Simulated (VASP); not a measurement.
# Sr16O15 (a cell with a defect) (F centre in SrO) in VASP: a series of runs

Runs on Sr16O15 (a cell with a defect) (F centre in SrO). Level: PBE. Tasks: single point.

Everything below comes from runs of VASP 6.6.1. Logs are shortened: lines on timing, memory, paths and dates and some standing lists are left out, and cuts for length are marked.

### Step 1. The cell of the first run

The cell holds a defect, 31 atoms: a = 8.998 Å, b = 8.998 Å, c = 8.998 Å, α = 109.47°, β = 109.47°, γ = 109.47°.

### Step 2. Single point, PBE, collinear spin, zero start

Contents of INCAR:

```
ALGO = Normal
EDIFF = 1E-7
ENCUT = 520
GGA = PE
ISIF = 2
ISMEAR = -1
ISPIN = 2
LASPH = True
LCHARG = False
LORBIT = 11
LREAL = Auto
LWAVE = False
MAGMOM = 0 0 0 0 0 0 0 0 0 0 0 0 0 0 0 0 0 0 0 0 0 0 0 0 0 0 0 0 0 0 0
NBANDS = 150
NELM = 150
NUPDOWN = 0.0
PREC = Accurate
SIGMA = 0.01
```

Contents of KPOINTS:

```
k-points
0
Gamma
  1 1 1
```

Contents of POSCAR:

```
Sr16O15
1.0
   -5.1947623100      5.1947623100      5.1947623100
    5.1947623100     -5.1947623100      5.1947623100
    5.1947623100      5.1947623100     -5.1947623100
Sr O
16 15
Direct
    0.0000000000      0.0000000000      0.5000000000
    0.0000000000      0.2500000000      0.2500000000
    0.0000000000      0.5000000000      0.0000000000
    0.0000000000      0.7500000000      0.7500000000
    0.2500000000      0.0000000000      0.2500000000
    0.2500000000      0.2500000000      0.0000000000
    0.2426253190      0.4926253190      0.7500000000
    0.2426253190      0.7500000000      0.4926253190
    0.5000000000      0.0073746810      0.0073746810
    0.5000000000      0.2500000000      0.7500000000
    0.5000000000      0.4926253190      0.4926253190
    0.5000000000      0.7500000000      0.2500000000
    0.7573746810      0.0073746810      0.7500000000
    0.7500000000      0.2500000000      0.5000000000
    0.7500000000      0.5000000000      0.2500000000
    0.7573746810      0.7500000000      0.0073746810
    0.0007622630      0.0003811310      0.0003811310
    0.0000000000      0.2500000000      0.7500000000
   -0.0007622630      0.4996188690      0.4996188690
    0.0000000000      0.7500000000      0.2500000000
    0.2496188690      0.0003811310      0.7500000000
    0.2496188690      0.2492377370      0.4996188690
    0.2496188690      0.4996188690      0.2492377370
    0.2496188690      0.7500000000      0.0003811310
    0.5000000000      0.0003811310      0.4996188690
    0.5000000000      0.2500000000      0.2500000000
    0.5000000000      0.4996188690      0.0003811310
    0.7503811310      0.0003811310      0.2507622630
    0.7503811310      0.2507622630      0.0003811310
    0.7503811310      0.4996188690      0.7500000000
    0.7503811310      0.7500000000      0.4996188690
```

Potentials or basis: VASP PAW PBE potentials, release 64 (Sr_sv, O).

Run with:

```bash
$ cat potpaw_PBE.64/Sr_sv/POTCAR potpaw_PBE.64/O/POTCAR > POTCAR
$ mpirun -np 1 vasp_gam > vasp.out
```

OUTCAR:

```text
EDIFF = 1E-7
   ENCUT = 520
   GGA = PE
   ISIF = 2
   ISMEAR = -1
   ISPIN = 2
   LASPH = True
   LORBIT = 11
   LREAL = Auto
   NELM = 150
   NUPDOWN = 0.0
   PREC = Accurate

 ion  position               nearest neighbor table
   1  0.000  0.000  0.500-  22 2.59  28 2.59  21 2.59  31 2.59  18 2.60  20 2.60   7 3.62  13 3.62
                             8 3.62  16 3.62   2 3.67   4 3.67  10 3.67   5 3.67  14 3.67   6 3.67
   2  0.000  0.250  0.250-  17 2.60  19 2.60  22 2.60  23 2.60  28 2.60  29 2.60   1 3.67   3 3.67
                             5 3.67   6 3.67  14 3.67  15 3.67  11 3.67   7 3.67   8 3.67  13 3.67
   3  0.000  0.500  0.000-  23 2.59  29 2.59  24 2.59  30 2.59  18 2.60  20 2.60   7 3.62  13 3.62
                             8 3.62  16 3.62   2 3.67   4 3.67  12 3.67   5 3.67  15 3.67   6 3.67
   4  0.000  0.750  0.750-  17 2.60  19 2.60  21 2.60  24 2.60  30 2.60  31 2.60   5 3.67   6 3.67
                             1 3.67   3 3.67  15 3.67  14 3.67  13 3.67  16 3.67   7 3.67   8 3.67
   5  0.250  0.000  0.250-  17 2.59  22 2.59  24 2.59  25 2.59  20 2.60  26 2.60  11 3.62  16 3.62
                             8 3.62   9 3.62   2 3.67  10 3.67   6 3.67  12 3.67  14 3.67   1 3.67
   6  0.250  0.250  0.000-  17 2.59  23 2.59  21 2.59  27 2.59  26 2.60  18 2.60   7 3.62  13 3.62
                            11 3.62   9 3.62   3 3.67  10 3.67   5 3.67  12 3.67   2 3.67  15 3.67
   7  0.243  0.493  0.750-  18 2.52  24 2.60  27 2.60  19 2.60  22 2.60   3 3.62   6 3.62  14 3.62
                             1 3.62   4 3.67  10 3.67  12 3.67   2 3.67   9 3.78  16 3.78   8 3.78
   8  0.243  0.750  0.493-  20 2.52  21 2.60  25 2.60  23 2.60  19 2.60   3 3.62   5 3.62  15 3.62
                             1 3.62   4 3.67  10 3.67  12 3.67   2 3.67  13 3.78  11 3.78   7 3.78
   9  0.500  0.007  0.007-  26 2.52  24 2.60  21 2.60  28 2.60  29 2.60   6 3.62  14 3.62  15 3.62
[... 16 lines left out ...]
  18  0.000  0.250  0.750-   7 2.52  13 2.52   6 2.60   1 2.60   3 2.60  14 2.60
  19  0.999  0.500  0.500-  14 2.59  15 2.59   4 2.60   2 2.60   7 2.60   8 2.60
  20  0.000  0.750  0.250-   8 2.52  16 2.52   5 2.60   1 2.60  15 2.60   3 2.60
  21  0.250  0.000  0.750-   1 2.59   6 2.59   4 2.60  10 2.60   9 2.60   8 2.60
  22  0.250  0.249  0.500-   1 2.59   5 2.59  10 2.60   2 2.60   7 2.60  11 2.60
  23  0.250  0.500  0.249-   3 2.59   6 2.59  12 2.60   2 2.60  11 2.60   8 2.60
  24  0.250  0.750  0.000-   3 2.59   5 2.59   4 2.60  12 2.60   9 2.60   7 2.60
  25  0.500  0.000  0.500-   5 2.59  14 2.59  12 2.60  10 2.60  13 2.60   8 2.60
  26  0.500  0.250  0.250-   9 2.52  11 2.52   5 2.60   6 2.60  14 2.60  15 2.60
  27  0.500  0.500  0.000-   6 2.59  15 2.59  12 2.60  10 2.60   7 2.60  16 2.60
  28  0.750  0.000  0.251-   1 2.59  14 2.59  12 2.60   2 2.60   9 2.60  16 2.60
  29  0.750  0.251  0.000-   3 2.59  15 2.59  10 2.60   2 2.60  13 2.60   9 2.60
  30  0.750  0.500  0.750-   3 2.59  14 2.59  10 2.60   4 2.60  11 2.60  16 2.60
  31  0.750  0.750  0.500-   1 2.59  15 2.59  12 2.60   4 2.60  13 2.60  11 2.60

  LATTYP: Found a body centered cubic cell.
 ALAT       =    10.3895246200

  Lattice vectors:

 A1 = (  -5.1947623100,   5.1947623100,   5.1947623100)
 A2 = (   5.1947623100,  -5.1947623100,   5.1947623100)
 A3 = (   5.1947623100,   5.1947623100,  -5.1947623100)

Analysis of symmetry for initial positions (statically):
=====================================================================
 Subroutine PRICEL returns:
 Original cell was already a primitive cell.

 Routine SETGRP: Setting up the symmetry group for a
 body centered cubic supercell.

 Subroutine GETGRP returns: Found 48 space group operations
 (whereof  4 operations were pure point group operations)
 out of a pool of 48 trial point group operations.

The static configuration has the point symmetry C_2v.
 The point group associated with its full space group is O_h .

Analysis of symmetry for dynamics (positions and initial velocities):
=====================================================================
 Subroutine PRICEL returns:
 Original cell was already a primitive cell.

 Routine SETGRP: Setting up the symmetry group for a
 body centered cubic supercell.

 Subroutine GETGRP returns: Found 48 space group operations
 (whereof  4 operations were pure point group operations)
 out of a pool of 48 trial point group operations.

The dynamic configuration has the point symmetry C_2v.
 The point group associated with its full space group is O_h .

Analysis of structural, dynamic, and magnetic symmetry:
=====================================================================
 Subroutine PRICEL returns:
 Original cell was already a primitive cell.

 Routine SETGRP: Setting up the symmetry group for a
 body centered cubic supercell.

[... 135 lines left out ...]
   LSORBIT =      F    spin-orbit coupling
   LASPH  =      T    aspherical Exc in radial PAW
   ENCUT  =  520.0 eV  38.22 Ry    6.18 a.u.  16.73 16.73 16.73*2*pi/ulx,y,z
   NELM   =    150;   NELMIN=  2; NELMDL= -5     # of ELM steps
   EDIFF  = 0.1E-06   stopping-criterion for ELM
   LREAL  =      T    real-space projection
   EDIFFG = 0.1E-05   stopping-criterion for IOM
   NSW    =      0    number of steps for IOM
   IBRION =     -1    ionic relax: 0-MD 1-quasi-New 2-CG
   NFREE  =      0    steps in history (QN), initial steepest desc. (CG)
   ISIF   =      2    stress and relaxation
   ISYM   =      2    0-nonsym 1-usesym 2-fastsym
   POTIM  = 0.5000    time-step for ionic-motion
   TEBEG  =    0.0;   TEEND  =   0.0 temperature during run
   PSTRESS=    0.0 pullay stress
   NELECT =     250.0000    total number of electrons
   NUPDOWN=       0.0000    fix difference up-down
   EMIN   =  10.00;   EMAX   =-10.00  energy-range for DOS
   EFERMI =   0.00;   METHOD = LEGACY
   ISMEAR =    -1;   SIGMA  =   0.01  broadening in eV -4-tet -1-fermi 0-gaus
   EFERMI_NEDOS =   21; number of points for ismear=-14 and -15
   IALGO  =     38    algorithm
   IMIX   =      4    mixing-type and parameters
     AMIX     =   0.40;   BMIX     =  1.00
     AMIX_MAG =   1.60;   BMIX_MAG =  1.00
  volume/ion in A,a.u.               =      18.09       122.07
  Fermi-wavevector in a.u.,A,eV,Ry     =   1.250650  2.363386 21.281222  1.564126
  Thomas-Fermi vector in A             =   2.384634
   LORBIT       =     11    0 simple, 1 ext, 2 COOP (PROOUT), +10 PAW based schemes
   GGA     = PE    functional components
   LHFCALC =     F    Hartree Fock is set to
   AEXX    =    0.0000 exact exchange contribution
   IVDW    =     0    specifies the selected vdW correction
   LEPSILON=     F    determine dielectric tensor
   LRPA    =     F    only Hartree local field effects (RPA)
 spin polarized calculation
  energy-cutoff  :      520.00
  volume of cell :      560.73
 maximum number of plane-waves:      7482
 NGX is ok and might be reduce to    70
   NGX = 33   NGY = 33   NGZ = 33

 number of electron     249.9999902 magnetization       0.0000000

 number of electron     249.9999902 magnetization      -0.0000000

 Free energy of the ion-electron system (eV)
  ---------------------------------------------------
  ext. energy  EPLUGINS =         0.00000000
  ---------------------------------------------------
  free energy    TOTEN  =      -180.82253294 eV

  energy without entropy =     -180.82253294  energy(sigma->0) =     -180.82253294

 E-fermi :   3.9683     XC(G=0):  -9.8244

 val. band max:        3.6786403475   @ k =   0.0000   0.0000   0.0000
 cond. band min:       4.6812342089   @ k =   0.0000   0.0000   0.0000
 fundamental gap:      1.0025938615
 Fermi energy:         3.9683291356

 spin component 1

 k-point     1 :       0.0000    0.0000    0.0000
  band No.  band energies     occupation
      1     -31.0957      1.00000
      2     -31.0034      1.00000
      3     -31.0034      1.00000
      4     -31.0023      1.00000
      5     -31.0023      1.00000
      6     -31.0023      1.00000
[... 129 lines left out ...]
    136       7.4479      0.00000
    137       7.4479      0.00000
 Fermi energy:         3.9683291356

 spin component 2

 k-point     1 :       0.0000    0.0000    0.0000
  band No.  band energies     occupation
      1     -31.0957      1.00000
      2     -31.0034      1.00000
      3     -31.0034      1.00000
      4     -31.0023      1.00000
      5     -31.0023      1.00000
      6     -31.0023      1.00000
[... 129 lines left out ...]
    136       7.4479      0.00000
    137       7.4479      0.00000
 [bands above 137 left out]

------------------------ aborting loop because EDIFF is reached ----------------------------------------

  FORCE on cell =-STRESS in cart. coord.  units (eV):
  Direction    XX          YY          ZZ          XY          YZ          ZX
  --------------------------------------------------------------------------------------
  -------------------------------------------------------------------------------------
  Total        9.8284616      9.8284616      9.8284616     -0.0000000      0.0000000     -0.0000000
  in kB       28.0827150     28.0827150     28.0827150     -0.0000000      0.0000000     -0.0000000
  external PRESSURE =      28.0827150 kB  Pullay stress =       0.0000000 kB

 VOLUME and BASIS-vectors are now :
 -----------------------------------------------------------------------------
  energy-cutoff  :      520.00
  volume of cell :      560.73
      direct lattice vectors                 reciprocal lattice vectors
    -5.194762310  5.194762310  5.194762310     0.000000000  0.096250795  0.096250795
     5.194762310 -5.194762310  5.194762310     0.096250795  0.000000000  0.096250795
     5.194762310  5.194762310 -5.194762310     0.096250795  0.096250795  0.000000000

 POSITION                                       TOTAL-FORCE (eV/Angst)
 -----------------------------------------------------------------------------------
      2.59738      2.59738     -2.59738        -0.000000      0.000000      0.000000
      2.59738      0.00000      0.00000         0.000000      0.000000      0.000000
      2.59738     -2.59738      2.59738         0.000000      0.000000      0.000000
      7.79214      0.00000      0.00000        -0.000000      0.000000      0.000000
      0.00000      2.59738      0.00000        -0.000000      0.000000      0.000000
      0.00000      0.00000      2.59738        -0.000000      0.000000      0.000000
[... 23 lines left out ...]
      2.59342      5.19872      2.59738        -0.000586      0.000586      0.000000
      2.59342      2.59738      5.19872        -0.000586      0.000000      0.000586
 -----------------------------------------------------------------------------------
    total drift:                               -0.000115      0.000060      0.000047

  FREE ENERGIE OF THE ION-ELECTRON SYSTEM (eV)
  ---------------------------------------------------
  free  energy   TOTEN  =      -180.8225329352 eV

  energy  without entropy=     -180.8225329352  energy(sigma->0) =     -180.82253294

 total charge

# of ion       s       p       d       tot
------------------------------------------
    1        2.016   5.818   0.234   8.068
    2        2.015   5.818   0.232   8.064
    3        2.016   5.818   0.234   8.068
    4        2.015   5.818   0.232   8.064
    5        2.016   5.818   0.234   8.068
    6        2.016   5.818   0.234   8.068
[... 23 lines left out ...]
   30        1.551   3.416   0.000   4.967
   31        1.551   3.416   0.000   4.967
--------------------------------------------------
tot         55.614 144.205   3.734 203.554

 magnetization (x)

# of ion       s       p       d       tot
------------------------------------------
    1       -0.000   0.000   0.000  -0.000
    2       -0.000  -0.000   0.000  -0.000
    3       -0.000   0.000   0.000  -0.000
    4       -0.000  -0.000   0.000  -0.000
    5       -0.000   0.000   0.000  -0.000
    6       -0.000   0.000   0.000  -0.000
[... 23 lines left out ...]
   30        0.000  -0.000   0.000  -0.000
   31        0.000  -0.000   0.000  -0.000
--------------------------------------------------
tot         -0.000  -0.000   0.000  -0.000
```

Run time: 8.6 min. Hardware: 1 thread of Intel Xeon Platinum 8488C (Sapphire Rapids), shared host; peak memory 0.96 GiB.

Results:

```yaml
Free_energy: -180.8225 eV
Pressure: 2.8 GPa
Largest_force: 0.027 eV/Å
Net_moment: 0.00 μB per cell
Valence_electrons_inside_the_program's_atomic_spheres: Sr 8.07, 8.06; O 4.97
```

Forces on the atoms (eV/Å):
```
Sr   0.000  0.000  0.000
Sr   0.000  0.000  0.000
Sr   0.000  0.000  0.000
Sr   0.000  0.000  0.000
Sr   0.000  0.000  0.000
Sr   0.000  0.000  0.000
Sr   0.000  0.000  0.027
Sr   0.000  0.027  0.000
Sr  -0.027  0.000  0.000
Sr   0.000  0.000  0.000
Sr   0.027  0.000  0.000
Sr   0.000  0.000  0.000
Sr   0.000  0.000 -0.027
Sr   0.000  0.000  0.000
Sr   0.000  0.000  0.000
Sr   0.000 -0.027  0.000
O    0.000  0.001  0.001
O    0.000  0.000  0.000
O    0.000 -0.001 -0.001
O    0.000  0.000  0.000
O    0.001 -0.001  0.000
O   -0.001  0.000 -0.001
O   -0.001 -0.001  0.000
O    0.001  0.000 -0.001
O    0.000 -0.001  0.001
O    0.000  0.000  0.000
O    0.000  0.001 -0.001
O    0.001  0.001  0.000
O    0.001  0.000  0.001
O   -0.001  0.001  0.000
O   -0.001  0.000  0.001
```

Caveat: the k points lie up to 0.86 Å⁻¹ apart; the total moment is fixed, so each spin has its own Fermi level.

### Step 3. Single point, PBE, collinear spin

Contents of INCAR:

```
SYSTEM = Sr16O15
ALGO = Normal
EDIFF = 1E-6
ENCUT = 520
GGA = PE
ISIF = 2
ISMEAR = -1
ISPIN = 2
LASPH = .TRUE.
LCHARG = .FALSE.
LORBIT = 11
LREAL = Auto
LWAVE = .FALSE.
MAGMOM = 0.02 0.02 0.02 0.02 0.02 0.02 0 0 0 0.02 0 0.02 0 0.02 0.02 0 -0.01 0 -0.01 0 -0.01 -0.01 -0.01 -0.01 -0.01 0 -0.01 -0.01 -0.01 -0.01 -0.01
NBANDS = 150
NELM = 150
NUPDOWN = 0.0
PREC = Accurate
SIGMA = 0.01
```

Contents of KPOINTS:

```
k-points
0
G
  1 1 1
  0 0 0
```

POSCAR is that of step 2.

Potentials or basis: VASP PAW PBE potentials, release 64 (Sr_sv, O).

Run with:

```bash
$ cat potpaw_PBE.64/Sr_sv/POTCAR potpaw_PBE.64/O/POTCAR > POTCAR
$ mpirun -np 1 vasp_gam > vasp.out
```

Wall time 7.3 min (1 thread of Intel Xeon Platinum 8488C (Sapphire Rapids), shared host); peak memory 0.96 GiB.

Results (log left out):

```
Free energy                                           : -180.8225 eV
Pressure                                              : 2.8 GPa
Largest force                                         : 0.027 eV/Å
Net moment                                            : 0.00 μB per cell
Valence electrons inside the program's atomic spheres : Sr 8.07, 8.06; O 4.97
```

Forces on the atoms (eV/Å):
```
Sr   0.000  0.000  0.000
Sr   0.000  0.000  0.000
Sr   0.000  0.000  0.000
Sr   0.000  0.000  0.000
Sr   0.000  0.000  0.000
Sr   0.000  0.000  0.000
Sr   0.000  0.000  0.027
Sr   0.000  0.027  0.000
Sr  -0.027  0.000  0.000
Sr   0.000  0.000  0.000
Sr   0.027  0.000  0.000
Sr   0.000  0.000  0.000
Sr   0.000  0.000 -0.027
Sr   0.000  0.000  0.000
Sr   0.000  0.000  0.000
Sr   0.000 -0.027  0.000
O    0.000  0.001  0.001
O    0.000  0.000  0.000
O    0.000 -0.001 -0.001
O    0.000  0.000  0.000
O    0.001 -0.001  0.000
O   -0.001  0.000 -0.001
O   -0.001 -0.001  0.000
O    0.001  0.000 -0.001
O    0.000 -0.001  0.001
O    0.000  0.000  0.000
O    0.000  0.001 -0.001
O    0.001  0.001  0.000
O    0.001  0.000  0.001
O   -0.001  0.001  0.000
O   -0.001  0.000  0.001
```

Caveat: the k points lie up to 0.86 Å⁻¹ apart; the total moment is fixed, so each spin has its own Fermi level.
